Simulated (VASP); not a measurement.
# Li3Au (Fm-3m) in VASP: a series of runs

Li3Au is run at these levels: PBEsol; tasks: electric field gradients.

Everything below comes from runs of VASP 6.6.1. Logs are shortened: lines on timing, memory, paths and dates and some standing lists are left out, and cuts for length are marked.

**1. The cell of the first run**

Symmetry: Fm-3m, No. 225, cubic system. Conventional cell: a = 6.344 Å, b = 6.344 Å, c = 6.344 Å, α = 90.00°, β = 90.00°, γ = 90.00°. Li (site symmetry -43m) has 10 Li at 2.75 to 3.17 Å and 4 Au at 2.75 Å within 3.6 Å. Within 3.6 Å of Li (site symmetry m-3m) lie 8 Li at 2.75 Å and 6 Au at 3.17 Å. Within 3.6 Å of Au (site symmetry m-3m) lie 14 Li at 2.75 to 3.17 Å.

**2. Electric field gradients, PBEsol (volume scaled by 1.02)**

INCAR reads:

```
PREC = Accurate
ENCUT = 520
EDIFF = 1E-8
ISMEAR = -1
SIGMA = 0.03
LREAL = F
LASPH = T
NELM = 100
ALGO = Normal
ISIF = 2
LWAVE = F
LCHARG = F
GGA = PS
LEFG = T
NBANDS = 18
```

KPOINTS reads:

```
Automatic mesh
0
Gamma
  10 10 10
```

POSCAR reads:

```
Li3Au
1.0
    0.0000000000      3.1718681578      3.1718681578
    3.1718681578      0.0000000000      3.1718681578
    3.1718681578      3.1718681578      0.0000000000
Li Au
3 1
Direct
    0.2500000000      0.2500000000      0.2500000000
    0.7500000000      0.7500000000      0.7500000000
    0.5000000000      0.5000000000      0.5000000000
    0.0000000000      0.0000000000      0.0000000000
```

Potentials or basis: VASP PAW PBE potentials, release 64 (Li_sv, Au).

Run with:

```sh
cat potpaw_PBE.64/Li_sv/POTCAR potpaw_PBE.64/Au/POTCAR > POTCAR
mpirun -np 1 vasp_std > vasp.out
```

OUTCAR:

```text
PREC = Accurate
   ENCUT = 520
   EDIFF = 1E-8
   ISMEAR = -1
   LREAL = F
   LASPH = T
   NELM = 100
   ISIF = 2
   GGA = PS

 ion  position               nearest neighbor table
   1  0.250  0.250  0.250-   4 2.75   4 2.75   4 2.75   4 2.75
   2  0.750  0.750  0.750-   4 2.75   4 2.75   4 2.75   4 2.75
   3  0.500  0.500  0.500-
   4  0.000  0.000  0.000-   2 2.75   2 2.75   2 2.75   1 2.75   1 2.75   1 2.75   2 2.75   1 2.75

  LATTYP: Found a face centered cubic cell.
 ALAT       =     6.3437363156

  Lattice vectors:

 A1 = (   0.0000000000,   3.1718681578,   3.1718681578)
 A2 = (   3.1718681578,   0.0000000000,   3.1718681578)
 A3 = (   3.1718681578,   3.1718681578,   0.0000000000)

Analysis of symmetry for initial positions (statically):
=====================================================================
 Subroutine PRICEL returns:
 Original cell was already a primitive cell.

 Routine SETGRP: Setting up the symmetry group for a
 face centered cubic supercell.

 Subroutine GETGRP returns: Found 48 space group operations
 (whereof 48 operations were pure point group operations)
 out of a pool of 48 trial point group operations.

The static configuration has the point symmetry O_h .

Analysis of symmetry for dynamics (positions and initial velocities):
=====================================================================
 Subroutine PRICEL returns:
 Original cell was already a primitive cell.

 Routine SETGRP: Setting up the symmetry group for a
 face centered cubic supercell.

 Subroutine GETGRP returns: Found 48 space group operations
 (whereof 48 operations were pure point group operations)
 out of a pool of 48 trial point group operations.

The dynamic configuration has the point symmetry O_h .

 Subroutine INISYM returns: Found 48 space group operations
 (whereof 48 operations are pure point group operations),
 and found     1 'primitive' translations

----------------------------------------------------------------------------------------

                                     Primitive cell

  volume of cell :      63.8227

  direct lattice vectors                    reciprocal lattice vectors
     0.000000000  3.171868158  3.171868158    -0.157635808  0.157635808  0.157635808
     3.171868158  0.000000000  3.171868158     0.157635808 -0.157635808  0.157635808
     3.171868158  3.171868158  0.000000000     0.157635808  0.157635808 -0.157635808

  length of vectors
     4.485698967  4.485698967  4.485698967     0.273033229  0.273033229  0.273033229

  position of ions in fractional coordinates (direct lattice)
     0.250000000  0.250000000  0.250000000
     0.750000000  0.750000000  0.750000000
     0.500000000  0.500000000  0.500000000
     0.000000000  0.000000000  0.000000000

  ion indices of the primitive-cell ions
   primitive index   ion index
                 1           1
                 2           2
                 3           3
                 4           4

----------------------------------------------------------------------------------------

 KPOINTS: Automatic mesh

Automatic generation of k-mesh.
 Grid dimensions read from file:
 generate k-points for:   10   10   10

 Generating k-lattice:

  Cartesian coordinates                     Fractional coordinates (reciprocal lattice)
    -0.015763581  0.015763581  0.015763581     0.100000000  0.000000000  0.000000000
     0.015763581 -0.015763581  0.015763581     0.000000000  0.100000000  0.000000000
     0.015763581  0.015763581 -0.015763581     0.000000000  0.000000000  0.100000000

  Length of vectors
     0.027303323  0.027303323  0.027303323

  Shift w.r.t. Gamma in fractional coordinates (k-lattice)
     0.000000000  0.000000000  0.000000000

 Subroutine IBZKPT returns following result:
 ===========================================

 Found     47 irreducible k-points:

 Following reciprocal coordinates:
            Coordinates               Weight
  0.000000  0.000000  0.000000      1.000000
  0.100000  0.000000  0.000000      8.000000
  0.200000  0.000000  0.000000      8.000000
  0.300000  0.000000  0.000000      8.000000
  0.400000  0.000000  0.000000      8.000000
  0.500000  0.000000  0.000000      4.000000
[... 16 lines left out ...]
  0.300000  0.300000  0.000000      6.000000
  0.400000  0.300000  0.000000     24.000000
 [... further k-points ...]
   k-points           NKPTS =     47   k-points in BZ     NKDIM =     47   number of bands    NBANDS=     18
   number of dos      NEDOS =    301   number of ions     NIONS =      4
   total plane-waves  NPLWV =  46656
   dimension x,y,z NGX =    36 NGY =   36 NGZ =   36
   dimension x,y,z NGXF=    72 NGYF=   72 NGZF=   72
   ions per type =               3   1
   NGX,Y,Z   is equivalent  to a cutoff of  13.34, 13.34, 13.34 a.u.
   NGXF,Y,Z  is equivalent  to a cutoff of  26.68, 26.68, 26.68 a.u.
 SYSTEM =  unknown system
   PREC   = accura    normal or accurate (medium, high low for compatibility)
   ISTART =      0    job   : 0-new  1-cont  2-samecut
   ICHARG =      2    charge: 1-file 2-atom 10-const
   ISPIN  =      1    spin polarized calculation?
   LNONCOLLINEAR =      F non collinear calculations
   LSORBIT =      F    spin-orbit coupling
   LASPH  =      T    aspherical Exc in radial PAW
   ENCUT  =  520.0 eV  38.22 Ry    6.18 a.u.   8.34  8.34  8.34*2*pi/ulx,y,z
   NELM   =    100;   NELMIN=  2; NELMDL= -5     # of ELM steps
   EDIFF  = 0.1E-07   stopping-criterion for ELM
   LREAL  =      F    real-space projection
   EDIFFG = 0.1E-06   stopping-criterion for IOM
   NSW    =      0    number of steps for IOM
   IBRION =     -1    ionic relax: 0-MD 1-quasi-New 2-CG
   NFREE  =      0    steps in history (QN), initial steepest desc. (CG)
   ISIF   =      2    stress and relaxation
   ISYM   =      2    0-nonsym 1-usesym 2-fastsym
   POTIM  = 0.5000    time-step for ionic-motion
   TEBEG  =    0.0;   TEEND  =   0.0 temperature during run
   PSTRESS=    0.0 pullay stress
   NELECT =      20.0000    total number of electrons
   NUPDOWN=      -1.0000    fix difference up-down
   EMIN   =  10.00;   EMAX   =-10.00  energy-range for DOS
   EFERMI =   0.00;   METHOD = LEGACY
   ISMEAR =    -1;   SIGMA  =   0.03  broadening in eV -4-tet -1-fermi 0-gaus
   EFERMI_NEDOS =   21; number of points for ismear=-14 and -15
   IALGO  =     38    algorithm
   IMIX   =      4    mixing-type and parameters
     AMIX     =   0.40;   BMIX     =  1.00
     AMIX_MAG =   1.60;   BMIX_MAG =  1.00
  volume/ion in A,a.u.               =      15.96       107.67
  Fermi-wavevector in a.u.,A,eV,Ry     =   1.111970  2.101318 16.823292  1.236477
  Thomas-Fermi vector in A             =   2.248539
   LORBIT       =      0    0 simple, 1 ext, 2 COOP (PROOUT), +10 PAW based schemes
   GGA     = PS    functional components
   LHFCALC =     F    Hartree Fock is set to
   AEXX    =    0.0000 exact exchange contribution
   IVDW    =     0    specifies the selected vdW correction
   LEPSILON=     F    determine dielectric tensor
   LRPA    =     F    only Hartree local field effects (RPA)
 non-spin polarized calculation
  energy-cutoff  :      520.00
  volume of cell :       63.82
 maximum number of plane-waves:      1759
 NGX is ok and might be reduce to    36
   NGX = 17   NGY = 17   NGZ = 17

 number of electron      19.9999988 magnetization

 Free energy of the ion-electron system (eV)
  ---------------------------------------------------
  ext. energy  EPLUGINS =         0.00000000
  ---------------------------------------------------
  free energy    TOTEN  =       -11.28115548 eV

  energy without entropy =      -11.27834066  energy(sigma->0) =      -11.27974807

 E-fermi :   3.3916     XC(G=0):  -9.1063

 val. band max:        3.3910295583   @ k =   0.5000   0.4000   0.0000
 cond. band min:       3.4360574610   @ k =  -0.3000   0.5000   0.2000
 fundamental gap:      0.0450279027
 Fermi energy:         3.3915827963

 k-point     1 :       0.0000    0.0000    0.0000
  band No.  band energies     occupation
      1     -42.3994      2.00000
      2     -41.8126      2.00000
      3     -41.8003      2.00000
      4      -2.5003      2.00000
      5      -1.0076      2.00000
      6      -1.0076      2.00000
[... 10 lines left out ...]
     17      10.0338      0.00000
     18      10.0338      0.00000
[... 466 lines left out ...]
      2     -41.8095      2.00000
      3     -41.8038      2.00000
      4      -1.4117      2.00000
      5      -0.9884      2.00000
      6      -0.7612      2.00000
[... 10 lines left out ...]
     17      14.0902      0.00000
     18      15.0844      0.00000

 [... further k-points ...]
[... 5 lines left out ...]
  --------------------------------------------------------------------------------------
  -------------------------------------------------------------------------------------
  Total       -0.8288507     -0.8288507     -0.8288507      0.0000000     -0.0000000      0.0000000
  in kB      -20.8070972    -20.8070972    -20.8070972      0.0000000     -0.0000000      0.0000000
  external PRESSURE =     -20.8070972 kB  Pullay stress =       0.0000000 kB

 VOLUME and BASIS-vectors are now :
 -----------------------------------------------------------------------------
  energy-cutoff  :      520.00
  volume of cell :       63.82
      direct lattice vectors                 reciprocal lattice vectors
     0.000000000  3.171868158  3.171868158    -0.157635808  0.157635808  0.157635808
     3.171868158  0.000000000  3.171868158     0.157635808 -0.157635808  0.157635808
     3.171868158  3.171868158  0.000000000     0.157635808  0.157635808 -0.157635808

 POSITION                                       TOTAL-FORCE (eV/Angst)
 -----------------------------------------------------------------------------------
      1.58593      1.58593      1.58593         0.000000     -0.000000      0.000000
      4.75780      4.75780      4.75780        -0.000000      0.000000     -0.000000
      3.17187      3.17187      3.17187        -0.000000      0.000000      0.000000
      0.00000      0.00000      0.00000         0.000000      0.000000      0.000000
 -----------------------------------------------------------------------------------
    total drift:                               -0.000000      0.000000      0.000000

  FREE ENERGIE OF THE ION-ELECTRON SYSTEM (eV)
  ---------------------------------------------------
  free  energy   TOTEN  =       -11.2811554781 eV

  energy  without entropy=      -11.2783406650  energy(sigma->0) =      -11.27974807

 Electric field gradients (V/A^2)
---------------------------------------------------------------------
 ion       V_xx      V_yy      V_zz      V_xy      V_xz      V_yz
---------------------------------------------------------------------
   1       0.000     0.000    -0.000    -0.004    -0.004    -0.004
   2       0.000     0.000    -0.000    -0.004    -0.004    -0.004
   3       0.000    -0.000     0.000    -0.004    -0.004    -0.004
   4      -0.000     0.000    -0.000    -0.000    -0.000    -0.000
---------------------------------------------------------------------

 Electric field gradients after diagonalization (V/A^2)
 (convention: |V_zz| > |V_xx| > |V_yy|)
----------------------------------------------------------------------
 ion       V_xx      V_yy      V_zz     asymmetry (V_yy - V_xx)/ V_zz
----------------------------------------------------------------------
   1       0.004     0.004    -0.007       0.000
   2       0.004     0.004    -0.007       0.000
   3       0.004     0.004    -0.007       0.000
   4       0.000     0.000    -0.001       0.000
----------------------------------------------------------------------

           NMR quadrupolar parameters

 Cq : quadrupolar parameter    Cq=e*Q*V_zz/h
 eta: asymmetry parameters     (V_yy - V_xx)/ V_zz
 Q  : nuclear electric quadrupole moment in mb (millibarn)
----------------------------------------------------------------------
 ion       Cq(MHz)       eta       Q (mb)
----------------------------------------------------------------------
   1      -0.000       0.000       1.000
   2      -0.000       0.000       1.000
   3      -0.000       0.000       1.000
   4      -0.000       0.000       1.000
----------------------------------------------------------------------
```

Run time: 53 s. Hardware: 1 thread of Intel Xeon Platinum 8259CL at 2.50GHz (Skylake/Cascade Lake), shared host; peak memory 0.23 GiB.

Results:

| Quantity | Value |
| --- | --- |
| Free energy | -11.2812 eV |
| Band gap on the k mesh | zero (band 10 reaches 7.34 eV, above the bottom of band 11 at 2.74 eV) |

Caveat: the cutoff is under 1.25 times the usual one of these potentials, so pressure, stress and relaxed cells hold a basis-set (Pulay) error; without QUAD_EFG the Cq values of the log hold for a quadrupole moment of 1 mb, not for the nuclei; the PAW data sets were made with another functional, which shifts forces and pressure a little; spin-orbit coupling is left out, which moves the levels of the heavy elements.

**3. Electric field gradients, PBEsol (volume scaled by 1.06)**

INCAR reads:

```
  PREC = Accurate
  ENCUT = 520
  EDIFF = 1E-8
  ISMEAR = -1
  SIGMA = 0.03
  LREAL = False
  LASPH = True
  NELM = 60
  ALGO = Normal
  ISIF = 2
  LWAVE = False
  LCHARG = False
  GGA = PS
  LEFG = True
  NBANDS = 18
```

KPOINTS reads:

```
regular mesh
0
Gamma
  10 10 10
```

POSCAR reads:

```
Li3Au
1.0
    0.0000000000      3.2128000034      3.2128000034
    3.2128000034      0.0000000000      3.2128000034
    3.2128000034      3.2128000034      0.0000000000
Li Au
3 1
Direct
    0.2500000000      0.2500000000      0.2500000000
    0.7500000000      0.7500000000      0.7500000000
    0.5000000000      0.5000000000      0.5000000000
    0.0000000000      0.0000000000      0.0000000000
```

Potentials or basis: VASP PAW PBE potentials, release 64 (Li_sv, Au).

Run with:

```sh
cat potpaw_PBE.64/Li_sv/POTCAR potpaw_PBE.64/Au/POTCAR > POTCAR
mpirun -np 1 vasp_std > vasp.out
```

OUTCAR:

```text
PREC = Accurate
   ENCUT = 520
   EDIFF = 1E-8
   ISMEAR = -1
   LREAL = False
   LASPH = True
   NELM = 60
   ISIF = 2
   GGA = PS

 ion  position               nearest neighbor table
   1  0.250  0.250  0.250-   4 2.78   4 2.78   4 2.78   4 2.78
   2  0.750  0.750  0.750-   4 2.78   4 2.78   4 2.78   4 2.78
   3  0.500  0.500  0.500-
   4  0.000  0.000  0.000-   2 2.78   2 2.78   2 2.78   1 2.78   2 2.78   1 2.78   1 2.78   1 2.78

  LATTYP: Found a face centered cubic cell.
 ALAT       =     6.4256000068

  Lattice vectors:

 A1 = (   0.0000000000,   3.2128000034,   3.2128000034)
[... 730 lines left out ...]
 ion       V_xx      V_yy      V_zz      V_xy      V_xz      V_yz
---------------------------------------------------------------------
   1       0.000    -0.000     0.000    -0.002    -0.002    -0.002
   2       0.000    -0.000     0.000    -0.002    -0.002    -0.002
   3      -0.000     0.000     0.000    -0.002    -0.002    -0.002
   4       0.000    -0.000    -0.000    -0.000    -0.000    -0.000
---------------------------------------------------------------------

 Electric field gradients after diagonalization (V/A^2)
 (convention: |V_zz| > |V_xx| > |V_yy|)
----------------------------------------------------------------------
 ion       V_xx      V_yy      V_zz     asymmetry (V_yy - V_xx)/ V_zz
----------------------------------------------------------------------
   1       0.002     0.002    -0.005       0.000
   2       0.002     0.002    -0.005       0.000
   3       0.002     0.002    -0.005       0.000
   4       0.000     0.000    -0.000       0.000
----------------------------------------------------------------------

           NMR quadrupolar parameters

 Cq : quadrupolar parameter    Cq=e*Q*V_zz/h
 eta: asymmetry parameters     (V_yy - V_xx)/ V_zz
 Q  : nuclear electric quadrupole moment in mb (millibarn)
----------------------------------------------------------------------
 ion       Cq(MHz)       eta       Q (mb)
----------------------------------------------------------------------
   1      -0.000       0.000       1.000
   2      -0.000       0.000       1.000
   3      -0.000       0.000       1.000
   4      -0.000       0.000       1.000
----------------------------------------------------------------------
```

stdout:

```text
POSCAR found type information on POSCAR LiAu
 POSCAR found :  2 types and       4 ions
 scaLAPACK will be used
 -----------------------------------------------------------------------------
|                                                                             |
|                                                                             |
|     You enforced a specific xc type in the INCAR file but a different       |
|     I HOPE YOU KNOW WHAT YOU ARE DOING!                                     |
|                                                                             |
 -----------------------------------------------------------------------------

 LDA part: xc-table for (Slater+PW92), standard interpolation
 POSCAR, INCAR and KPOINTS ok, starting setup
 FFT: planning ... GRIDC
 FFT: planning ... GRID_SOFT
 FFT: planning ... GRID
 WAVECAR not read
 entering main loop
ion   1

ion   2

ion   3

ion   4
```

Run time: 58 s. Hardware: 1 thread of Intel Xeon Platinum 8259CL at 2.50GHz (Skylake/Cascade Lake), shared host; peak memory 0.22 GiB.

What came out:

```yaml
Free_energy: -11.2433 eV
Band_gap_on_the_k_mesh: zero (band 10 reaches 7.04 eV, above the bottom of band 11 at 2.53 eV)
```

Levels at points of the mesh, in eV from the Fermi level:
| k point | band 8 | band 9 | band 10 | band 11 | band 12 | band 13 |
| --- | --- | --- | --- | --- | --- | --- |
| (0.00, 0.00, 0.00) | -3.98 | -3.98 | 3.87 | 3.87 | 3.87 | 5.57 |
| (0.50, 0.00, 0.00) | -3.89 | -3.52 | -2.01 | 2.91 | 2.91 | 4.29 |
| (0.50, 0.50, 0.00) | -3.85 | -3.09 | -1.31 | 0.11 | 0.11 | 3.54 |

Caveat: the cutoff is under 1.25 times the usual one of these potentials, so pressure, stress and relaxed cells hold a basis-set (Pulay) error; without QUAD_EFG the Cq values of the log hold for a quadrupole moment of 1 mb, not for the nuclei; the PAW data sets were made with another functional, which shifts forces and pressure a little; spin-orbit coupling is left out, which moves the levels of the heavy elements.

[end of part 1 of 2]
